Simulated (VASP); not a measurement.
# ZrNbN2 (R-3m) in VASP: single point with r2SCAN

Aim: the single point of ZrNbN2 with r2SCAN.

Everything below comes from runs of VASP 6.6.1. Logs are shortened: lines on timing, memory, paths and dates and some standing lists are left out, and cuts for length are marked.

## 1. The cell of the first run

It takes space group R-3m (No. 166, trigonal). Conventional cell: a = 3.186 Å, b = 3.186 Å, c = 15.508 Å, α = 90.00°, β = 90.00°, γ = 120.00°. Within 3.0 Å of Zr (site symmetry -3m) lie 6 N at 2.26 Å. Within 3.0 Å of Nb (site symmetry -3m) lie 6 N at 2.24 Å. N (site symmetry 3m) has 3 Nb at 2.24 Å and 3 Zr at 2.26 Å within 3.0 Å.

## 2. Single point, r2SCAN

POSCAR reads:

```
ZrNbN2
1.0
    1.5927596095      0.9195800228      5.1693314070
   -1.5927596095      0.9195800228      5.1693314070
    0.0000000000     -1.8391605452      5.1693313181
Zr Nb N
1 1 2
Direct
    0.5000000000      0.5000000000      0.5000000000
    0.0000000000      0.0000000000      0.0000000000
    0.7489638412      0.7489638412      0.7489638412
    0.2510361588      0.2510361588      0.2510361588
```

INCAR.step1 reads:

```
SYSTEM = ZrNbN2
  PREC = Accurate
  ENCUT = 520
  ISMEAR = 1
  SIGMA = 0.02
  LREAL = .FALSE.
  LASPH = .TRUE.
  NELM = 100
  NBANDS = 26
  GGA = PE
  ALGO = Normal
  EDIFF = 1E-4
  LWAVE = .TRUE.
  LCHARG = .FALSE.
```

INCAR.step2 reads:

```
SYSTEM = ZrNbN2
  PREC = Accurate
  ENCUT = 520
  EDIFF = 1E-6
  ISMEAR = 1
  SIGMA = 0.02
  LREAL = .FALSE.
  LASPH = .TRUE.
  NELM = 100
  ALGO = Normal
  ISIF = 2
  LWAVE = .FALSE.
  LCHARG = .FALSE.
  METAGGA = R2SCAN
  LMIXTAU = .TRUE.
  NBANDS = 26
  ISTART = 1
```

KPOINTS reads:

```
Automatic mesh
0
G
  9 9 9
  0 0 0
```

Potentials or basis: VASP PAW PBE potentials, release 64 (Zr_sv, Nb_sv, N).

Run with:

```console
> cat potpaw_PBE.64/Zr_sv/POTCAR potpaw_PBE.64/Nb_sv/POTCAR potpaw_PBE.64/N/POTCAR > POTCAR
> cp INCAR.step1 INCAR
> mpirun -np 1 vasp_std > vasp.out
> cp INCAR.step2 INCAR
> mpirun -np 1 vasp_std > vasp.out
```

OUTCAR:

```text
SYSTEM = ZrNbN2
   PREC = Accurate
   ENCUT = 520
   EDIFF = 1E-6
   ISMEAR = 1
   LREAL = .FALSE.
   LASPH = .TRUE.
   NELM = 100
   ISIF = 2
   METAGGA = R2SCAN
   ISTART = 1

 ion  position               nearest neighbor table
   1  0.500  0.500  0.500-   4 2.26   4 2.26   3 2.26   3 2.26   4 2.26   3 2.26   2 3.17   2 3.17
                             2 3.17   2 3.17   2 3.17   2 3.17
   2  0.000  0.000  0.000-   3 2.24   3 2.24   4 2.24   4 2.24   3 2.24   4 2.24   1 3.17   1 3.17
                             1 3.17   1 3.17   1 3.17   1 3.17
   3  0.749  0.749  0.749-   2 2.24   2 2.24   2 2.24   1 2.26   1 2.26   1 2.26
   4  0.251  0.251  0.251-   2 2.24   2 2.24   2 2.24   1 2.26   1 2.26   1 2.26

  LATTYP: Found a trigonal (rhomboedric) cell.
 ALAT       =     5.4867565818
 COS(alpha) =     0.8314615184

  Lattice vectors:

 A1 = (   1.5927596095,   0.9195800228,   5.1693314070)
 A2 = (  -1.5927596095,   0.9195800228,   5.1693314070)
 A3 = (   0.0000000000,  -1.8391605452,   5.1693313181)

Analysis of symmetry for initial positions (statically):
=====================================================================
 Subroutine PRICEL returns:
 Original cell was already a primitive cell.

 Routine SETGRP: Setting up the symmetry group for a
 trigonal (rhombohedral) supercell.

 Subroutine GETGRP returns: Found 12 space group operations
 (whereof 12 operations were pure point group operations)
 out of a pool of 12 trial point group operations.

The static configuration has the point symmetry D_3d.

Analysis of symmetry for dynamics (positions and initial velocities):
=====================================================================
 Subroutine PRICEL returns:
 Original cell was already a primitive cell.

 Routine SETGRP: Setting up the symmetry group for a
 trigonal (rhombohedral) supercell.

 Subroutine GETGRP returns: Found 12 space group operations
 (whereof 12 operations were pure point group operations)
 out of a pool of 12 trial point group operations.

The dynamic configuration has the point symmetry D_3d.

 Subroutine INISYM returns: Found 12 space group operations
 (whereof 12 operations are pure point group operations),
 and found     1 'primitive' translations

----------------------------------------------------------------------------------------

                                     Primitive cell

[... 88 lines left out ...]
   ISPIN  =      1    spin polarized calculation?
   LNONCOLLINEAR =      F non collinear calculations
   LSORBIT =      F    spin-orbit coupling
   LASPH  =      T    aspherical Exc in radial PAW
   ENCUT  =  520.0 eV  38.22 Ry    6.18 a.u.  10.20 10.20 10.20*2*pi/ulx,y,z
   NELM   =    100;   NELMIN=  2; NELMDL=  0     # of ELM steps
   EDIFF  = 0.1E-05   stopping-criterion for ELM
   LREAL  =      F    real-space projection
   EDIFFG = 0.1E-04   stopping-criterion for IOM
   NSW    =      0    number of steps for IOM
   IBRION =     -1    ionic relax: 0-MD 1-quasi-New 2-CG
   NFREE  =      0    steps in history (QN), initial steepest desc. (CG)
   ISIF   =      2    stress and relaxation
   ISYM   =      2    0-nonsym 1-usesym 2-fastsym
   POTIM  = 0.5000    time-step for ionic-motion
   TEBEG  =    0.0;   TEEND  =   0.0 temperature during run
   PSTRESS=    0.0 pullay stress
   NELECT =      35.0000    total number of electrons
   NUPDOWN=      -1.0000    fix difference up-down
   EMIN   =  10.00;   EMAX   =-10.00  energy-range for DOS
   EFERMI =   0.00;   METHOD = LEGACY
   ISMEAR =     1;   SIGMA  =   0.02  broadening in eV -4-tet -1-fermi 0-gaus
   EFERMI_NEDOS =   21; number of points for ismear=-14 and -15
   IALGO  =     38    algorithm
   IMIX   =      4    mixing-type and parameters
     AMIX     =   0.40;   BMIX     =  1.00
     AMIX_MAG =   1.60;   BMIX_MAG =  1.00
  volume/ion in A,a.u.               =      11.36        76.64
  Fermi-wavevector in a.u.,A,eV,Ry     =   1.500798  2.836098 30.645706  2.252396
  Thomas-Fermi vector in A             =   2.612252
   LORBIT       =      0    0 simple, 1 ext, 2 COOP (PROOUT), +10 PAW based schemes
   METAGGA = R2SCAN    functional components
   LHFCALC =     F    Hartree Fock is set to
   AEXX    =    0.0000 exact exchange contribution
   IVDW    =     0    specifies the selected vdW correction
   LEPSILON=     F    determine dielectric tensor
   LRPA    =     F    only Hartree local field effects (RPA)
 non-spin polarized calculation
 Methfessel and Paxton  Order N= 1 SIGMA  =   0.02
  energy-cutoff  :      520.00
  volume of cell :       45.43
 maximum number of plane-waves:      1234
 NGX is ok and might be reduce to    42
   NGX = 21   NGY = 21   NGZ = 21

 number of electron      35.0000001 magnetization

 Free energy of the ion-electron system (eV)
  ---------------------------------------------------
  ext. energy  EPLUGINS =         0.00000000
  ---------------------------------------------------
  free energy    TOTEN  =       -72.13717182 eV

  energy without entropy =      -72.13725482  energy(sigma->0) =      -72.13719949

 E-fermi :  13.0033     XC(G=0): -13.7733

 val. band max:       12.9934393896   @ k =  -0.1111   0.3333   0.1111
 cond. band min:      13.0275677789   @ k =  -0.3333   0.3333   0.1111
 fundamental gap:      0.0341283894
 Fermi energy:        13.0033271037

 k-point     1 :       0.0000    0.0000    0.0000
  band No.  band energies     occupation
      1     -45.0435      2.00000
      2     -38.5264      2.00000
      3     -20.5902      2.00000
      4     -20.1600      2.00000
      5     -20.1600      2.00000
      6     -16.1117      2.00000
[... 685 lines left out ...]
     25      18.4133      0.00000
     26      20.4594      0.00000

 [... further k-points ...]
[... 5 lines left out ...]
  --------------------------------------------------------------------------------------
  -------------------------------------------------------------------------------------
  Total        0.0338577      0.0338577      0.0460012      0.0000000     -0.0000000      0.0000000
  in kB        1.1941046      1.1941046      1.6223854      0.0000000     -0.0000000      0.0000000
  external PRESSURE =       1.3368649 kB  Pullay stress =       0.0000000 kB

 VOLUME and BASIS-vectors are now :
 -----------------------------------------------------------------------------
  energy-cutoff  :      520.00
  volume of cell :       45.43
      direct lattice vectors                 reciprocal lattice vectors
     1.592759610  0.919580023  5.169331407     0.313920567  0.181242122  0.064482878
    -1.592759610  0.919580023  5.169331407    -0.313920567  0.181242122  0.064482878
     0.000000000 -1.839160545  5.169331318     0.000000000 -0.362484250  0.064482860

 POSITION                                       TOTAL-FORCE (eV/Angst)
 -----------------------------------------------------------------------------------
      0.00000     -0.00000      7.75400        -0.000000     -0.000000     -0.000000
      0.00000      0.00000      0.00000         0.000000     -0.000000      0.000000
      0.00000     -0.00000     11.61493         0.000000      0.000000     -0.012715
      0.00000     -0.00000      3.89307         0.000000     -0.000000      0.012715
 -----------------------------------------------------------------------------------
    total drift:                                0.000000      0.000000     -0.000000

  FREE ENERGIE OF THE ION-ELECTRON SYSTEM (eV)
  ---------------------------------------------------
  free  energy   TOTEN  =       -72.1371718200 eV

  energy  without entropy=      -72.1372548231  energy(sigma->0) =      -72.13719949
```

OUTCAR.step1:

```text
SYSTEM = ZrNbN2
   PREC = Accurate
   ENCUT = 520
   ISMEAR = 1
   LREAL = .FALSE.
   LASPH = .TRUE.
[... 928 lines left out ...]
      0.00000      0.00000      0.00000        -0.000000      0.000000      0.000000
      0.00000     -0.00000     11.61493        -0.000000      0.000000     -0.106507
      0.00000     -0.00000      3.89307        -0.000000     -0.000000      0.106507
 -----------------------------------------------------------------------------------
    total drift:                                0.000000      0.000000     -0.000000

  FREE ENERGIE OF THE ION-ELECTRON SYSTEM (eV)
  ---------------------------------------------------
  free  energy   TOTEN  =       -40.9380881225 eV

  energy  without entropy=      -40.9379670769  energy(sigma->0) =      -40.93804777
```

It took 7.6 min on 1 thread of Intel Xeon 6975P-C (Granite Rapids), shared host; peak memory 0.35 GiB.

Results:

- Free energy: -72.1372 eV
- Pressure: 0.1 GPa
- Largest force: 0.013 eV/Å
- Band gap on the k mesh: zero (an odd number of electrons rules out a gap without spin polarisation)

Forces on the atoms (eV/Å):
```
Zr   0.000  0.000  0.000
Nb   0.000  0.000  0.000
N    0.000  0.000 -0.013
N    0.000  0.000  0.013
```

Caveat: the PAW data sets were made with another functional, which shifts forces and pressure a little; an odd number of electrons without spin polarisation forces a metal; a magnetic or distorted state may lie lower.

The gap in the log of VASP goes by the Fermi energy; the results here count the filled bands.